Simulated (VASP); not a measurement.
# ZrNbB4 (P6/mmm) in VASP: single point with PBEsol

Aim: the single point of ZrNbB4 with PBEsol.

All numbers are computed with VASP 6.6.1; they aren't measurements. Logs are shortened: lines on timing, memory, paths and dates and some standing lists are left out, and cuts for length are marked.

### Step 1. The cell of the first run

It takes space group P6/mmm (No. 191, hexagonal). Conventional cell: a = 3.138 Å, b = 3.138 Å, c = 6.886 Å, α = 90.00°, β = 90.00°, γ = 120.00°. Zr (site symmetry 6/mmm) has 12 B at 2.53 Å and 6 Zr at 3.14 Å within 3.3 Å. Nb (site symmetry 6/mmm) has 12 B at 2.46 Å and 6 Nb at 3.14 Å within 3.3 Å. Within 2.6 Å of B (site symmetry 3m) lie 3 B at 1.81 Å and 3 Nb at 2.46 Å and 3 Zr at 2.53 Å.

### Step 2. Single point, PBEsol

Contents of INCAR:

```
SYSTEM = ZrNbB4
PREC = Accurate
ENCUT = 520
EDIFF = 1E-6
ISMEAR = -1
SIGMA = 0.1
LREAL = .FALSE.
LASPH = .TRUE.
NELM = 80
ALGO = Normal
ISIF = 2
LWAVE = .FALSE.
LCHARG = .TRUE.
GGA = PS
LELF = .TRUE.
LVHAR = .TRUE.
ISYM = 0
NBANDS = 28
```

Contents of KPOINTS:

```
Automatic mesh
0
Gamma
  8 8 4
  0.5 0.5 0.5
```

Contents of POSCAR:

```
ZrNbB4
1.0
    3.1384436400      0.0000000000      0.0000000000
   -1.5692218200      2.7179719200      0.0000000000
    0.0000000000      0.0000000000      6.8857281300
Zr Nb B
1 1 4
Direct
    0.0000000000      0.0000000000      0.5000000000
    0.0000000000      0.0000000000      0.0000000000
    0.3333333333      0.6666666667      0.7573863300
    0.3333333333      0.6666666667      0.2426136700
    0.6666666667      0.3333333333      0.7573863300
    0.6666666667      0.3333333333      0.2426136700
```

Potentials or basis: VASP PAW PBE potentials, release 64 (Zr_sv, Nb_sv, B).

Started as:

```bash
$ cat potpaw_PBE.64/Zr_sv/POTCAR potpaw_PBE.64/Nb_sv/POTCAR potpaw_PBE.64/B/POTCAR > POTCAR
$ mpirun -np 1 vasp_std > vasp.out
```

OUTCAR:

```text
SYSTEM = ZrNbB4
   PREC = Accurate
   ENCUT = 520
   EDIFF = 1E-6
   ISMEAR = -1
   LREAL = .FALSE.
   LASPH = .TRUE.
   NELM = 80
   ISIF = 2
   GGA = PS
   ISYM = 0

 ion  position               nearest neighbor table
   1  0.000  0.000  0.500-   3 2.53   4 2.53   5 2.53   6 2.53   5 2.53   6 2.53   3 2.53   4 2.53
                             5 2.53   6 2.53   3 2.53   4 2.53   2 3.44   2 3.44
   2  0.000  0.000  0.000-   3 2.46   4 2.46   5 2.46   6 2.46   5 2.46   6 2.46   3 2.46   4 2.46
                             5 2.46   6 2.46   3 2.46   4 2.46   1 3.44   1 3.44
   3  0.333  0.667  0.757-   5 1.81   5 1.81   5 1.81   2 2.46   2 2.46   2 2.46   1 2.53   1 2.53
                             1 2.53
   4  0.333  0.667  0.243-   6 1.81   6 1.81   6 1.81   2 2.46   2 2.46   2 2.46   1 2.53   1 2.53
                             1 2.53
   5  0.667  0.333  0.757-   3 1.81   3 1.81   3 1.81   2 2.46   2 2.46   2 2.46   1 2.53   1 2.53
                             1 2.53
   6  0.667  0.333  0.243-   4 1.81   4 1.81   4 1.81   2 2.46   2 2.46   2 2.46   1 2.53   1 2.53
                             1 2.53

IMPORTANT INFORMATION: All symmetrisations will be switched off!
NOSYMM: (Re-)initialisation of all symmetry stuff for point group C_1.

----------------------------------------------------------------------------------------

                                     Primitive cell

  volume of cell :      58.7366

  direct lattice vectors                    reciprocal lattice vectors
     3.138443640  0.000000000  0.000000000     0.318629268  0.183960694  0.000000000
    -1.569221820  2.717971920  0.000000000     0.000000000  0.367921388  0.000000000
     0.000000000  0.000000000  6.885728130     0.000000000  0.000000000  0.145227924

  length of vectors
     3.138443640  3.138443639  6.885728130     0.367921387  0.367921388  0.145227924

  position of ions in fractional coordinates (direct lattice)
     0.000000000  0.000000000  0.500000000
     0.000000000  0.000000000  0.000000000
     0.333333333  0.666666667  0.757386330
     0.333333333  0.666666667  0.242613670
     0.666666667  0.333333333  0.757386330
     0.666666667  0.333333333  0.242613670

  ion indices of the primitive-cell ions
   primitive index   ion index
                 1           1
                 2           2
                 3           3
                 4           4
                 5           5
                 6           6

----------------------------------------------------------------------------------------

 KPOINTS: Automatic mesh

Automatic generation of k-mesh.
 Grid dimensions read from file:
 generate k-points for:    8    8    4

 Generating k-lattice:

  Cartesian coordinates                     Fractional coordinates (reciprocal lattice)
     0.039828659  0.022995087  0.000000000     0.125000000  0.000000000  0.000000000
     0.000000000  0.045990173  0.000000000     0.000000000  0.125000000  0.000000000
     0.000000000  0.000000000  0.036306981     0.000000000  0.000000000  0.250000000

  Length of vectors
     0.045990173  0.045990173  0.036306981

  Shift w.r.t. Gamma in fractional coordinates (k-lattice)
     0.500000000  0.500000000  0.500000000

 Subroutine IBZKPT returns following result:
 ===========================================

 Found    384 irreducible k-points:

 Following reciprocal coordinates:
            Coordinates               Weight
  0.062500  0.062500  0.125000      2.000000
 -0.062500  0.125000  0.125000      2.000000
 -0.125000  0.062500  0.125000      2.000000
 -0.062500 -0.062500  0.125000      2.000000
  0.062500 -0.125000  0.125000      2.000000
  0.125000 -0.062500  0.125000      2.000000
[... 16 lines left out ...]
  0.062500 -0.375000  0.125000      2.000000
  0.375000 -0.312500  0.125000      2.000000
 [... further k-points ...]
   k-points           NKPTS =    384   k-points in BZ     NKDIM =    384   number of bands    NBANDS=     28
   number of dos      NEDOS =    301   number of ions     NIONS =      6
   total plane-waves  NPLWV =  31104
   dimension x,y,z NGX =    24 NGY =   24 NGZ =   54
   dimension x,y,z NGXF=    48 NGYF=   48 NGZF=  108
   ions per type =               1   1   4
   NGX,Y,Z   is equivalent  to a cutoff of  12.71, 12.71, 13.04 a.u.
   NGXF,Y,Z  is equivalent  to a cutoff of  25.43, 25.43, 26.08 a.u.
 SYSTEM =  ZrNbB4
   PREC   = accura    normal or accurate (medium, high low for compatibility)
   ISTART =      0    job   : 0-new  1-cont  2-samecut
   ICHARG =      2    charge: 1-file 2-atom 10-const
   ISPIN  =      1    spin polarized calculation?
   LNONCOLLINEAR =      F non collinear calculations
   LSORBIT =      F    spin-orbit coupling
   LASPH  =      T    aspherical Exc in radial PAW
   ENCUT  =  520.0 eV  38.22 Ry    6.18 a.u.   5.84  5.84 12.80*2*pi/ulx,y,z
   NELM   =     80;   NELMIN=  2; NELMDL= -5     # of ELM steps
   EDIFF  = 0.1E-05   stopping-criterion for ELM
   LREAL  =      F    real-space projection
   EDIFFG = 0.1E-04   stopping-criterion for IOM
   NSW    =      0    number of steps for IOM
   IBRION =     -1    ionic relax: 0-MD 1-quasi-New 2-CG
   NFREE  =      0    steps in history (QN), initial steepest desc. (CG)
   ISIF   =      2    stress and relaxation
   ISYM   =      0    0-nonsym 1-usesym 2-fastsym
   POTIM  = 0.5000    time-step for ionic-motion
   TEBEG  =    0.0;   TEEND  =   0.0 temperature during run
   PSTRESS=    0.0 pullay stress
   NELECT =      37.0000    total number of electrons
   NUPDOWN=      -1.0000    fix difference up-down
   EMIN   =  10.00;   EMAX   =-10.00  energy-range for DOS
   EFERMI =   0.00;   METHOD = LEGACY
   ISMEAR =    -1;   SIGMA  =   0.10  broadening in eV -4-tet -1-fermi 0-gaus
   EFERMI_NEDOS =   21; number of points for ismear=-14 and -15
   IALGO  =     38    algorithm
   IMIX   =      4    mixing-type and parameters
     AMIX     =   0.40;   BMIX     =  1.00
     AMIX_MAG =   1.60;   BMIX_MAG =  1.00
  volume/ion in A,a.u.               =       9.79        66.06
  Fermi-wavevector in a.u.,A,eV,Ry     =   1.403371  2.651986 26.795978  1.969449
  Thomas-Fermi vector in A             =   2.526039
   LORBIT       =      0    0 simple, 1 ext, 2 COOP (PROOUT), +10 PAW based schemes
   GGA     = PS    functional components
   LHFCALC =     F    Hartree Fock is set to
   AEXX    =    0.0000 exact exchange contribution
   IVDW    =     0    specifies the selected vdW correction
   LEPSILON=     F    determine dielectric tensor
   LRPA    =     F    only Hartree local field effects (RPA)
 non-spin polarized calculation
  energy-cutoff  :      520.00
  volume of cell :       58.74
 maximum number of plane-waves:      1594
   NGX = 11   NGY = 11   NGZ = 25

 number of electron      36.9999998 magnetization

 Free energy of the ion-electron system (eV)
  ---------------------------------------------------
  ext. energy  EPLUGINS =         0.00000000
  ---------------------------------------------------
  free energy    TOTEN  =       -53.84018523 eV

  energy without entropy =      -53.79627224  energy(sigma->0) =      -53.81822874

 E-fermi :  11.4816     XC(G=0): -12.8154

 val. band max:       11.4479449459   @ k =  -0.0625   0.0000   0.1250
 cond. band min:      11.5941172904   @ k =   0.1250   0.3125  -0.3750
 fundamental gap:      0.1461723445
 Fermi energy:        11.4815778132

 k-point     1 :       0.0625    0.0625    0.1250
  band No.  band energies     occupation
      1     -44.1729      2.00000
      2     -37.3443      2.00000
      3     -20.4908      2.00000
      4     -20.0468      2.00000
      5     -19.9899      2.00000
      6     -15.8019      2.00000
[... 20 lines left out ...]
     27      16.6368      0.00000
     28      17.1645      0.00000

 k-point     2 :      -0.0625    0.1250    0.1250
  band No.  band energies     occupation
      1     -44.1729      2.00000
      2     -37.3443      2.00000
      3     -20.4908      2.00000
      4     -20.0468      2.00000
      5     -19.9899      2.00000
      6     -15.8019      2.00000
[... 20 lines left out ...]
     27      16.6362      0.00000
     28      17.1715      0.00000

 k-point     3 :      -0.1250    0.0625    0.1250
  band No.  band energies     occupation
      1     -44.1729      2.00000
      2     -37.3443      2.00000
      3     -20.4908      2.00000
      4     -20.0468      2.00000
      5     -19.9899      2.00000
      6     -15.8019      2.00000
[... 20 lines left out ...]
     27      16.6360      0.00000
     28      17.0025      0.00000

 k-point     4 :      -0.0625   -0.0625    0.1250
  band No.  band energies     occupation
      1     -44.1729      2.00000
      2     -37.3443      2.00000
      3     -20.4908      2.00000
      4     -20.0468      2.00000
      5     -19.9899      2.00000
      6     -15.8019      2.00000
[... 20 lines left out ...]
     27      16.6360      0.00000
     28      16.9996      0.00000

 k-point     5 :       0.0625   -0.1250    0.1250
  band No.  band energies     occupation
      1     -44.1729      2.00000
      2     -37.3443      2.00000
      3     -20.4908      2.00000
      4     -20.0468      2.00000
      5     -19.9899      2.00000
      6     -15.8019      2.00000
[... 20 lines left out ...]
     27      16.6360      0.00000
     28      17.0019      0.00000

 k-point     6 :       0.1250   -0.0625    0.1250
  band No.  band energies     occupation
      1     -44.1729      2.00000
      2     -37.3443      2.00000
      3     -20.4908      2.00000
      4     -20.0468      2.00000
      5     -19.9899      2.00000
      6     -15.8019      2.00000
[... 463 lines left out ...]
      5     -20.1024      2.00000
      6     -15.7758      2.00000
[... 20 lines left out ...]
     27      17.7036      0.00000
     28      17.8419      0.00000

 k-point    22 :      -0.3125   -0.0625    0.1250
  band No.  band energies     occupation
      1     -44.1213      2.00000
      2     -37.2546      2.00000
      3     -20.4793      2.00000
      4     -20.3991      2.00000
      5     -20.1024      2.00000
      6     -15.7758      2.00000
[... 20 lines left out ...]
     27      17.7036      0.00000
     28      17.8419      0.00000

 k-point    23 :       0.0625   -0.3750    0.1250
  band No.  band energies     occupation
      1     -44.1213      2.00000
      2     -37.2546      2.00000
      3     -20.4793      2.00000
      4     -20.3991      2.00000
      5     -20.1024      2.00000
      6     -15.7758      2.00000
[... 20 lines left out ...]
     27      17.7036      0.00000
     28      17.8419      0.00000

 k-point    24 :       0.3750   -0.3125    0.1250
  band No.  band energies     occupation
      1     -44.1213      2.00000
      2     -37.2546      2.00000
      3     -20.4793      2.00000
      4     -20.3991      2.00000
      5     -20.1024      2.00000
      6     -15.7758      2.00000
[... 20 lines left out ...]
     27      17.7036      0.00000
     28      17.8419      0.00000

 [... further k-points ...]
[... 5 lines left out ...]
  --------------------------------------------------------------------------------------
  -------------------------------------------------------------------------------------
  Total       -1.9393467     -1.9393515     -2.8268524     -0.0000037      0.0000065     -0.0000018
  in kB      -52.9001449    -52.9002770    -77.1089066     -0.0000998      0.0001766     -0.0000496
  external PRESSURE =     -60.9697762 kB  Pullay stress =       0.0000000 kB

 VOLUME and BASIS-vectors are now :
 -----------------------------------------------------------------------------
  energy-cutoff  :      520.00
  volume of cell :       58.74
      direct lattice vectors                 reciprocal lattice vectors
     3.138443640  0.000000000  0.000000000     0.318629268  0.183960694  0.000000000
    -1.569221820  2.717971920  0.000000000     0.000000000  0.367921388  0.000000000
     0.000000000  0.000000000  6.885728130     0.000000000  0.000000000  0.145227924

 POSITION                                       TOTAL-FORCE (eV/Angst)
 -----------------------------------------------------------------------------------
      0.00000      0.00000      3.44286         0.000001     -0.000001      0.000000
      0.00000      0.00000      0.00000        -0.000001     -0.000001     -0.000000
     -0.00000      1.81198      5.21516         0.000001     -0.000000      0.071235
     -0.00000      1.81198      1.67057         0.000000     -0.000001     -0.071235
      1.56922      0.90599      5.21516        -0.000000      0.000001      0.071236
      1.56922      0.90599      1.67057        -0.000000      0.000002     -0.071236
 -----------------------------------------------------------------------------------
    total drift:                                0.000000     -0.000004      0.000001

  FREE ENERGIE OF THE ION-ELECTRON SYSTEM (eV)
  ---------------------------------------------------
  free  energy   TOTEN  =       -53.8401852280 eV

  energy  without entropy=      -53.7962722429  energy(sigma->0) =      -53.81822874
```

Wall time 11 min (1 thread of Intel Xeon Platinum 8259CL at 2.50GHz (Skylake/Cascade Lake), shared host); peak memory 0.66 GiB.

What came out:

| Property | Result |
| --- | --- |
| Free energy | -53.8402 eV |
| Pressure | -6.1 GPa |
| Largest force | 0.071 eV/Å |
| Band gap on the k mesh | zero (an odd number of electrons rules out a gap without spin polarisation) |

Forces on the atoms (eV/Å):
```
Zr   0.000  0.000  0.000
Nb   0.000  0.000  0.000
B    0.000  0.000  0.071
B    0.000  0.000 -0.071
B    0.000  0.000  0.071
B    0.000  0.000 -0.071
```

Levels at points of the mesh, in eV from the Fermi level:
```tsv
k point	band 16	band 17	band 18	band 19	band 20	band 21
(0.06, 0.06, 0.12)	-2.97	-2.69	-1.01	-0.20	0.33	0.64
```

Caveat: the cell stands under tension; the PAW data sets were made with another functional, which shifts forces and pressure a little.
